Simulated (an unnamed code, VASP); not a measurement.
# Si55Ge6 (amorphous Si0.9Ge0.1) in two plane-wave programs

One calculation is typed for both programs; each brings its own data sets. How far apart do they land? Of the first pair: The structure shown is the start of the unnamed-code relaxation below; VASP solves that cell, so the two are compared at the walk's first step.

Method: plane waves, with VASP 6.6.1 beside it; revPBE, in the unnamed code.

## (1) Set-up

The cell holds 122 atoms: 110 Si and 12 Ge. Its edges and angles: a = 14.093 Å, b = 14.302 Å, c = 13.550 Å, α = 87.9°, β = 91.0°, γ = 90.3°. As first built, before any earlier steps moved the atoms or strained the cell (in the runner's words): 122 atoms (110 Si, 12 Ge) placed at random at 2.6 g/cm^3, melted at 3500 K for 10 ps at fixed volume with the Tersoff potential (Tersoff, Phys. Rev. B 39, 5566 (1989)). Quenched from 3100 K to 500 K at 200 K/ps and fixed volume, annealed at 1200 K for 50 ps, held 5 ps.

## (2) the unnamed code: relaxation, revPBE

The unnamed code runs on its PAW soft_1 files.

The two programs are compared at the cell with which this relaxation starts, whose forces are those of its first step.

Contents of input.yaml:

```yaml
crystal:
  lattice:
    - [14.09271, -0.03112, -0.12174]
    - [-0.03112, 14.29974, 0.25274]
    - [-0.12174, 0.25274, 13.54719]
  atoms:
    - { symbol: Si, position: [0.58777, 0.53331, 0.04735] }
    - { symbol: Si, position: [0.95878, 0.31216, 0.25878] }
    - { symbol: Si, position: [0.50814, 0.71886, 0.49439] }
    - { symbol: Si, position: [0.26927, 0.77081, 0.64026] }
    - { symbol: Si, position: [0.66202, 0.41189, 0.62318] }
    - { symbol: Si, position: [0.61423, 0.92608, 0.31475] }
    - { symbol: Si, position: [0.15275, 0.65735, 0.27599] }
    - { symbol: Si, position: [0.50891, 0.97086, 0.74877] }
    - { symbol: Si, position: [0.26855, 0.77324, 0.33973] }
    - { symbol: Si, position: [0.26621, 0.54665, 0.22258] }
    - { symbol: Si, position: [0.42172, 0.70041, 0.34207] }
    - { symbol: Si, position: [0.73605, 0.56358, 0.61212] }
    - { symbol: Si, position: [0.12278, 0.07243, 0.34695] }
    - { symbol: Si, position: [0.64479, 0.83632, 0.16549] }
    - { symbol: Si, position: [0.70561, 0.86105, 0.59229] }
    - { symbol: Si, position: [0.9206, 0.69532, 0.43649] }
    - { symbol: Si, position: [0.42615, 0.5252, 0.29921] }
    - { symbol: Si, position: [0.30868, 0.20452, 0.99749] }
    - { symbol: Si, position: [0.41385, 0.35825, 0.22743] }
    - { symbol: Si, position: [0.15326, 0.24363, 0.56391] }
    - { symbol: Si, position: [0.99156, 0.59933, 0.31351] }
    - { symbol: Si, position: [0.45962, 0.71604, 0.83113] }
    - { symbol: Si, position: [0.7219, 0.59357, 0.79952] }
    - { symbol: Si, position: [0.70619, 0.76648, 0.74633] }
    - { symbol: Si, position: [0.18793, 0.00554, 0.91503] }
    - { symbol: Si, position: [0.96802, 0.66425, 0.74197] }
    - { symbol: Si, position: [0.42078, 0.2461, 0.70271] }
    - { symbol: Si, position: [0.91946, 0.09419, 0.06001] }
    - { symbol: Si, position: [0.92384, 0.65124, 0.15247] }
    - { symbol: Si, position: [0.42238, 0.07983, 0.96128] }
[... 86 atom lines left out ...]
    - { symbol: Ge, position: [0.83052, 0.31283, 0.94652] }
    - { symbol: Ge, position: [0.96871, 0.86, 0.44124] }
    - { symbol: Ge, position: [0.86606, 0.94448, 0.56251] }
    - { symbol: Ge, position: [0.04895, 0.88389, 0.15762] }
    - { symbol: Ge, position: [0.83218, 0.29914, 0.4657] }
    - { symbol: Ge, position: [0.12126, 0.30625, 0.19631] }
kpoints:
  mp_grid: { grid: [1, 1, 1] }
hamiltonian:
  xc: revpbe
  pseudopotentials: { kind: paw, paw: { folder: soft_1 } }
scf:
  occupations: { method: gaussian, width: 0.025 }
output:
  forces: true
  eigenvalues: true
  stress: true
relax:
  f_tol: 0.05
  max_steps: 70
```

The run is started by

```sh
$ dft run input.yaml --threads 4 --pin off --max-ram 8192MiB --backend cpu --events-out ev --progress --plain --runs-dir out
```

Numbers of over 12 decimals in the logs are rounded to 6 here.

The program printed:

```text
Warning: output.stress: scf.convergence.dr2_threshold = 1e-7 eV (the SCF's general default) is looser than the 1.08e-8 eV advised for a printed stress (1e-10 eV for each atom of the cell: 122, of which 108 are counted). What an SCF threshold leaves in a stress goes as its square root, and in the free energy as the threshold itself, and one threshold admits the most on a small cell: [figures from the program's tests c [...]
Engine: dft, aarch64-unknown-linux-gnu
Pseudopotentials: kind: paw
Pseudopotential: Si, paw, valence charge 4, recommended cutoff 420 eV (normal), soft_1/Si.paw
Pseudopotential: Ge, paw, valence charge 14, recommended cutoff 420 eV (normal), soft_1/Ge.paw
Functional definition: revPBE
  parameter kappa = 1.245
  parameter beta = 0.066725
  exchange = pbe_x(kappa = kappa, mu = beta*pi^2/3)
  correlation = pbe_c(beta = beta)
Crystal: 122 atoms, lattice volume = 2728.935 Å³
Basis set: ecut = 420 eV, 53391 PW (Γ), exchange–correlation on 192×192×192 points (8 copies of the dense FFT grid, shifted against one another)
Bands: 426, of which v1, the nominal top of the filled ones, is band 304 counted from 1 (303 counted from 0)
Symmetry: 1 space group operations
Space group: P1 (ITA 1), of the structure as read, at distance tolerance 1.4e-4 Å
k-points: 1
Non-local potential: Si, projectors of the file, l = 0: 2, l = 1: 2, l = 2: 1
Non-local potential: Ge, projectors of the file, l = 0: 2, l = 1: 2, l = 2: 3, l = 3: 1
PAW form: soft (Blöchl's): semilocal exchange-correlation on the pseudo side does not see the compensation charge
PAW frozen core: Si, regenerated for the run's functional, and the local potential with it (the file was generated under x = pbe(κ = 0.804, μ = 0.219515), c = pbe(β = 0.066725))
PAW frozen core: Ge, regenerated for the run's functional, and the local potential with it (the file was generated under x = pbe(κ = 0.804, μ = 0.219515), c = pbe(β = 0.066725))
PAW one-centre angular grid: Si, 110 points (default); XC on 64 Gauss nodes
PAW one-centre angular grid: Ge, 590 points (default); XC on 64 Gauss nodes
Initial density: superposition of atomic densities (chi_scale 0.1, normalization cell, long waves kept (reshape's long-wave potential 0.21 eV rms))
Initial wavefunctions: pseudopotential atomic-orbital guess
Functional: x = revpbe(κ = 1.245, μ = 0.219515), c = pbe(β = 0.066725)
SCF iter   1: F=—  HF=-121749.881265 eV  |F-HF|=—  |Δ(HF+E_count)|=         —  Δρ=3.82e-2  dr2=6.53e1  ethr=3.10e-3  ⟨swp⟩=6.0  Hψ=1899  notcnv=0  defer=75
preconditioner: auto → Resta (q_TF=auto, 2.124 Å⁻¹)  ε∞=5.5  [insulator: Δε(μ)=0.223 eV  Ē_g=7.411 eV  σ=0.025 eV  W_gap=1.00  n_scr=448 (ndim 8)  ℏωp=15.7 eV  f_vac=0.001  D(μ)=0.00/eV (n_scr^D=0)  ε∞_Penn≈5.5]
SCF iter   2: F=—  HF=-121741.727450 eV  |F-HF|=—  |Δ(HF+E_count)|=    8.15e0  Δρ=2.20e-2  dr2=1.57e1  ethr=3.10e-3  ⟨swp⟩=3.0  Hψ=533  notcnv=0  defer=114
SCF iter   3: F=—  HF=-121739.580618 eV  |F-HF|=—  |Δ(HF+E_count)|=    2.15e0  Δρ=8.90e-3  dr2=2.57e0  ethr=2.59e-3  ⟨swp⟩=3.0  Hψ=616  notcnv=0  defer=114
SCF iter   4: F=—  HF=-121739.407431 eV  |F-HF|=—  |Δ(HF+E_count)|=   1.73e-1  Δρ=1.70e-3  dr2=2.23e-1  ethr=4.23e-4  ⟨swp⟩=3.0  Hψ=625  notcnv=0  defer=114
SCF iter   5: F=—  HF=-121739.454272 eV  |F-HF|=—  |Δ(HF+E_count)|=   4.68e-2  Δρ=8.21e-4  dr2=3.63e-2  ethr=3.66e-5  ⟨swp⟩=3.0  Hψ=625  notcnv=0  defer=114
SCF iter   6: F=—  HF=-121739.485589 eV  |F-HF|=—  |Δ(HF+E_count)|=   3.13e-2  Δρ=3.61e-4  dr2=8.25e-3  ethr=5.97e-6  ⟨swp⟩=2.0  Hψ=738  notcnv=0  defer=114
SCF iter   7: F=—  HF=-121739.498414 eV  |F-HF|=—  |Δ(HF+E_count)|=   1.28e-2  Δρ=1.17e-4  dr2=9.14e-4  ethr=1.36e-6  ⟨swp⟩=2.0  Hψ=624  notcnv=0  defer=114
SCF iter   8: F=—  HF=-121739.500745 eV  |F-HF|=—  |Δ(HF+E_count)|=   2.33e-3  Δρ=3.87e-5  dr2=1.18e-4  ethr=1.50e-7  ⟨swp⟩=2.0  Hψ=617  notcnv=0  defer=114
[...]
- { symbol: Si, position: [0.416577, 0.524404, 0.298804] }
    - { symbol: Si, position: [0.307926, 0.204043, 0.996298] }
    - { symbol: Si, position: [0.414691, 0.357559, 0.226629] }
    - { symbol: Si, position: [0.157086, 0.240607, 0.567343] }
    - { symbol: Si, position: [0.990291, 0.601809, 0.310903] }
    - { symbol: Si, position: [0.455394, 0.717331, 0.828185] }
    - { symbol: Si, position: [0.721120, 0.592161, 0.795169] }
    - { symbol: Si, position: [0.706146, 0.766709, 0.745214] }
    - { symbol: Si, position: [0.189021, 0.00395864, 0.917169] }
    - { symbol: Si, position: [0.966385, 0.661251, 0.740231] }
    - { symbol: Si, position: [0.422670, 0.243482, 0.704700] }
    - { symbol: Si, position: [0.921630, 0.097195, 0.058676] }
    - { symbol: Si, position: [0.923691, 0.653499, 0.150243] }
    - { symbol: Si, position: [0.422074, 0.079468, 0.959550] }
    - { symbol: Si, position: [0.349322, 0.947592, 0.706369] }
    - { symbol: Si, position: [0.565385, 0.958916, 0.589389] }
    - { symbol: Si, position: [0.263810, 0.405152, 0.423211] }
    - { symbol: Si, position: [0.220796, 0.515240, 0.684394] }
    - { symbol: Si, position: [0.157284, 0.654819, 0.994696] }
    - { symbol: Si, position: [0.718771, 0.153020, 0.429196] }
    - { symbol: Si, position: [0.868791, 0.054684, 0.223529] }
    - { symbol: Si, position: [0.162827, 0.758858, 0.857103] }
    - { symbol: Si, position: [0.626875, 0.112303, 0.570329] }
    - { symbol: Si, position: [0.260611, 0.858313, 0.489605] }
[...]
- { symbol: Si, position: [0.935249, 0.443147, 0.365795] }
    - { symbol: Si, position: [0.567154, 0.285950, 0.209418] }
    - { symbol: Si, position: [0.828345, 0.147907, 0.920047] }
    - { symbol: Si, position: [0.077927, 0.722870, 0.127610] }
    - { symbol: Si, position: [0.894945, 0.543913, 0.851296] }
    - { symbol: Si, position: [0.255229, 0.211732, 0.710917] }
    - { symbol: Si, position: [0.619544, 0.442628, 0.785756] }
    - { symbol: Si, position: [0.650131, 0.807006, 0.440040] }
    - { symbol: Ge, position: [0.896531, 0.883505, 0.260571] }
    - { symbol: Ge, position: [0.148253, 0.418027, 0.552925] }
    - { symbol: Ge, position: [0.906637, 0.596124, 0.584246] }
    - { symbol: Ge, position: [0.867055, 0.801371, 0.804553] }
    - { symbol: Ge, position: [0.582669, 0.840007, 0.848682] }
    - { symbol: Ge, position: [0.086499, 0.023519, 0.641489] }
    - { symbol: Ge, position: [0.829451, 0.314357, 0.946723] }
    - { symbol: Ge, position: [0.964501, 0.861260, 0.438257] }
    - { symbol: Ge, position: [0.865315, 0.944738, 0.562779] }
    - { symbol: Ge, position: [0.048434, 0.885986, 0.155639] }
    - { symbol: Ge, position: [0.830515, 0.295102, 0.461104] }
    - { symbol: Ge, position: [0.121188, 0.309786, 0.195897] }
```

The job ended after 6.2 min (4 threads of Arm Neoverse V1, shared host; peak memory 3.3 GiB).

## (3) VASP: single point, revPBE, start cell, pair 1

The same cell, functional, mesh and smearing now go to VASP, with its own data sets.

Lines of VASP's logs that name or quote its potential files are left out.

Contents of INCAR:

```
SYSTEM = Si55Ge6
PREC = Accurate
ENCUT = 410
EDIFF = 1E-06
NELM = 120
ISMEAR = 0
SIGMA = 0.025
LREAL = Auto
ALGO = Normal
GGA = RE
NBANDS = 400
LORBIT = 11
LWAVE = .FALSE.
LCHARG = .FALSE.
ISIF = 2
LASPH = .TRUE.
GGA_COMPAT = .FALSE.
EFERMI = MIDGAP
NCORE = 4
```

Contents of POSCAR:

```
Si55Ge6
1.0
   14.0927100000     -0.0311200000     -0.1217400000
   -0.0311200000     14.2997400000      0.2527400000
   -0.1217400000      0.2527400000     13.5471900000
Si Ge
110 12
Direct
    0.5877692167      0.5333120757      0.0473504639
    0.9587806897      0.3121618638      0.2587788443
    0.5081391507      0.7188565318      0.4943886563
    0.2692692317      0.7708083886      0.6402631634
    0.6620219611      0.4118886380      0.6231767488
    0.6142280343      0.9260772637      0.3147530487
    0.1527495705      0.6573476467      0.2759876911
    0.5089134007      0.9708632694      0.7487736671
    0.2685517326      0.7732374413      0.3397284202
    0.2662091762      0.5466483505      0.2225810962
    0.4217173712      0.7004091327      0.3420723020
    0.7360513100      0.5635766389      0.6121172381
    0.1227792320      0.0724301235      0.3469532172
    0.6447924496      0.8363187004      0.1654901012
    0.7056131385      0.8610480350      0.5922910997
    0.9206019960      0.6953224450      0.4364918697
    0.4261472741      0.5252011327      0.2992089012
    0.3086772625      0.2045212286      0.9974900828
    0.4138477343      0.3582511488      0.2274300005
    0.1532588163      0.2436300973      0.5639090215
    0.9915635391      0.5993270994      0.3135070088
    0.4596181216      0.7160370325      0.8311304935
    0.7218984567      0.5935698482      0.7995211608
    0.7061885779      0.7664789409      0.7463283168
    0.1879317763      0.0055374340      0.9150295584
    0.9680181088      0.6642498435      0.7419667119
    0.4207782906      0.2461018221      0.7027085155
    0.9194566822      0.0941868352      0.0600072691
    0.9238413686      0.6512365977      0.1524725726
    0.4223822557      0.0798329627      0.9612800760
[... 86 atom lines left out ...]
    0.8305190623      0.3128324789      0.9465167396
    0.9687121760      0.8599965507      0.4412409874
    0.8660628144      0.9444775322      0.5625098072
    0.0489469309      0.8838892987      0.1576167912
    0.8321822637      0.2991380878      0.4656984739
    0.1212633562      0.3062473925      0.1963109423
```

Contents of KPOINTS:

```
Automatic mesh
0
Gamma
1 1 1
0 0 0
```

Potentials, in the order of the species: Si and Ge_d (PBE family, release 64).

The run is started by

```sh
$ mpirun -np 16 vasp_gam
```

The program printed:

```text
[banner, memory and clock lines left out]
running   16 mpi-ranks, on    1 nodes
[...]
|                                                                             |
|               ----> ADVICE to this user running VASP <----                  |
|                                                                             |
|     You enforced a specific xc type in the INCAR file but a different       |
|     [... a line on the potential file left out ...]
|     I HOPE YOU KNOW WHAT YOU ARE DOING!                                     |
|                                                                             |

 LDA part: xc-table for (Slater+PW92), standard interpolation
 POSCAR, INCAR and KPOINTS ok, starting setup
[...]
entering main loop
       N       E                     dE             d eps       ncg     rms          rms(c)
DAV:   1     0.744010471448E+04    0.74401E+04   -0.18383E+05   808   0.174E+03
DAV:   2     0.103262016033E+04   -0.64075E+04   -0.61288E+04   800   0.431E+02
DAV:   3    -0.415672316634E+03   -0.14483E+04   -0.13279E+04   960   0.175E+02
DAV:   4    -0.591880302518E+03   -0.17621E+03   -0.16843E+03  1056   0.621E+01
[...]
DAV:  17    -0.591128474837E+03   -0.86320E-05   -0.85580E-06   912   0.670E-03    0.362E-03
DAV:  18    -0.591128477460E+03   -0.26230E-05   -0.40970E-06   744   0.428E-03    0.165E-03
DAV:  19    -0.591128478114E+03   -0.65434E-06   -0.12437E-06   672   0.235E-03
   1 F= -.59112848E+03 E0= -.59112840E+03  d E =-.155507E-03
```

Parts of OUTCAR (step 3):

```text
  FREE ENERGIE OF THE ION-ELECTRON SYSTEM (eV)
  ---------------------------------------------------
  free  energy   TOTEN  =      -591.1284781143 eV

  energy  without entropy=     -591.1283226074  energy(sigma->0) =     -591.12840036
```

The run ends at a pressure of -4.09 GPa, with forces up to 0.49 eV/Å.

## (4) Differences

Known differences besides the potentials themselves: the cutoff is 420 eV in the unnamed code and 410 eV in VASP (PREC = Accurate, projectors in real space); the unnamed code makes its cores anew for this functional, VASP keeps those of its PBE data sets. Total energies have different zeros and are not compared.

Forces on 8 of the 122 atoms, those with the largest forces and the largest differences (eV/Å; atoms numbered as in POSCAR):

```
 atom         unnamed x, y, z            VASP x, y, z
  Si3   0.203, -0.140, -0.214   0.213, -0.145, -0.221
  Si7  -0.010, -0.002, -0.307  -0.008, -0.004, -0.315
 Si32     0.035, 0.179, 0.252     0.037, 0.184, 0.258
 Si59   -0.059, -0.126, 0.218   -0.063, -0.132, 0.225
 Si77    0.094, -0.193, 0.179    0.095, -0.200, 0.185
 Si82    0.438, -0.186, 0.032    0.450, -0.188, 0.031
Si109  -0.050, -0.240, -0.121  -0.050, -0.248, -0.127
Ge120  -0.114, -0.018, -0.147  -0.111, -0.019, -0.159
```

The forces differ by 3.5 meV/Å r.m.s., which is 3.4 % of the r.m.s. force of 0.103 eV/Å (both taken over all components).

## (5) the unnamed code: relaxation, revPBE

This run makes the geometry at which the two programs are then compared.

The structure compared here is the end of the unnamed-code relaxation.

This is the run of step 2 again, met here at its other cell.

## (6) VASP: single point, revPBE, relaxed atoms in a fixed cell, pair 2

The same cell, functional, mesh and smearing now go to VASP, with its own data sets.

INCAR, as its differences from that of step 3:

```diff
@@ -2,3 +2,3 @@
 PREC = Accurate
-ENCUT = 410
+ENCUT = 500
 EDIFF = 1E-06
```

Contents of POSCAR:

```
Si55Ge6
1.0
   14.0927100000     -0.0311200000     -0.1217400000
   -0.0311200000     14.2997400000      0.2527400000
   -0.1217400000      0.2527400000     13.5471900000
Si Ge
110 12
Direct
    0.5853900000      0.5393000000      0.0506800000
    0.9617100000      0.3116300000      0.2624500000
    0.5116700000      0.7151200000      0.4934300000
    0.2693900000      0.7655900000      0.6390500000
    0.6651000000      0.4103200000      0.6218500000
    0.6169400000      0.9267600000      0.3106000000
    0.1537900000      0.6598400000      0.2723900000
    0.5105600000      0.9724300000      0.7510300000
    0.2711500000      0.7759800000      0.3413000000
    0.2696700000      0.5571800000      0.2091500000
    0.4225900000      0.7010500000      0.3436500000
    0.7389200000      0.5600900000      0.6114700000
    0.1237600000      0.0700100000      0.3495100000
    0.6445000000      0.8343700000      0.1642100000
    0.7030700000      0.8629900000      0.5918900000
    0.9172700000      0.6952900000      0.4339200000
    0.4165800000      0.5244000000      0.2988000000
    0.3079300000      0.2040400000      0.9963000000
    0.4146900000      0.3575600000      0.2266300000
    0.1570900000      0.2406100000      0.5673400000
    0.9902900000      0.6018100000      0.3109000000
    0.4553900000      0.7173300000      0.8281800000
    0.7211200000      0.5921600000      0.7951700000
    0.7061500000      0.7667100000      0.7452100000
    0.1890200000      0.0039600000      0.9171700000
    0.9663900000      0.6612500000      0.7402300000
    0.4226700000      0.2434800000      0.7047000000
    0.9216300000      0.0972000000      0.0586800000
    0.9236900000      0.6535000000      0.1502400000
    0.4220700000      0.0794700000      0.9595500000
[... 86 atom lines left out ...]
    0.8294500000      0.3143600000      0.9467200000
    0.9645000000      0.8612600000      0.4382600000
    0.8653200000      0.9447400000      0.5627800000
    0.0484300000      0.8859900000      0.1556400000
    0.8305200000      0.2951000000      0.4611000000
    0.1211900000      0.3097900000      0.1959000000
```

KPOINTS is that of step 3.

The run is started by

```sh
$ mpirun -np 16 vasp_gam
```

The program printed:

```text
[banner, memory and clock lines left out]
running   16 mpi-ranks, on    1 nodes
[...]
[... a notice as in an earlier step ...]

 LDA part: xc-table for (Slater+PW92), standard interpolation
 POSCAR, INCAR and KPOINTS ok, starting setup
[...]
entering main loop
       N       E                     dE             d eps       ncg     rms          rms(c)
DAV:   1     0.857779515358E+04    0.85778E+04   -0.20296E+05   800   0.196E+03
DAV:   2     0.127297623717E+04   -0.73048E+04   -0.70085E+04   800   0.508E+02
DAV:   3    -0.372927268500E+03   -0.16459E+04   -0.15159E+04   952   0.194E+02
DAV:   4    -0.589242353878E+03   -0.21632E+03   -0.20462E+03  1040   0.705E+01
[...]
DAV:  17    -0.591552143959E+03   -0.86720E-05   -0.97038E-06   936   0.518E-03    0.457E-03
DAV:  18    -0.591552145820E+03   -0.18615E-05   -0.25746E-06   712   0.282E-03    0.104E-03
DAV:  19    -0.591552146133E+03   -0.31258E-06   -0.82315E-07   608   0.162E-03
   1 F= -.59155215E+03 E0= -.59155215E+03  d E =-.111574E-06
```

Hardware: 16 MPI ranks of Intel Xeon Platinum 8259CL at 2.50GHz (Skylake/Cascade Lake), shared host.

Parts of OUTCAR (step 6):

```text
  FREE ENERGIE OF THE ION-ELECTRON SYSTEM (eV)
  ---------------------------------------------------
  free  energy   TOTEN  =      -591.5521461330 eV

  energy  without entropy=     -591.5521460215  energy(sigma->0) =     -591.55214608
```

The run ends at a pressure of -3.35 GPa, with forces up to 0.048 eV/Å.

## (7) Comparison

What differs besides the data sets and the points named for the pairs above, as far as they apply: the cutoff is 420 eV in the unnamed code and 500 eV in VASP (PREC = Accurate, projectors in real space). Total energies have different zeros and are not compared.

The two programs side by side:

```
              quantity  unnamed  VASP  difference
        pressure (GPa)   -3.19  -3.35       +0.16
gap on the k mesh (eV)   0.176  0.176       0.000
```

The largest component of a force difference here is 13 meV/Å. A gap on the mesh is an upper bound, since the band edges may lie between its points.

## (8) Results

```json
{"r.m.s. force difference (single point, revPBE, start cell, pair 1)": "3.5 meV/Å", "difference in gap on the k mesh (single point, revPBE, relaxed atoms in a fixed cell, pair 2)": "-4.6e-4 eV"}
```

What this shows: The r.m.s. force difference is 3.5 meV/Å (single point, revPBE, start cell, pair 1), within the 12 meV/Å picked in this series as the mark of a large difference. How closely two codes agree says nothing of how well the functional describes the real material.

[Lines on the potential files, build, host, timing and source positions are cut from VASP's logs without a mark.]

[Logs are printed without paths, hosts, clocks, repeated set-up lines and the standing remarks that a program may print on its own settings, such as how far it seeks lower states.]

[Hosts, paths, dates, database ids (printed as entryN), source tags and the programs' standing remarks are cut or masked in the printed files.]

[VASP runs that did not converge can be left out without a line of their own.]
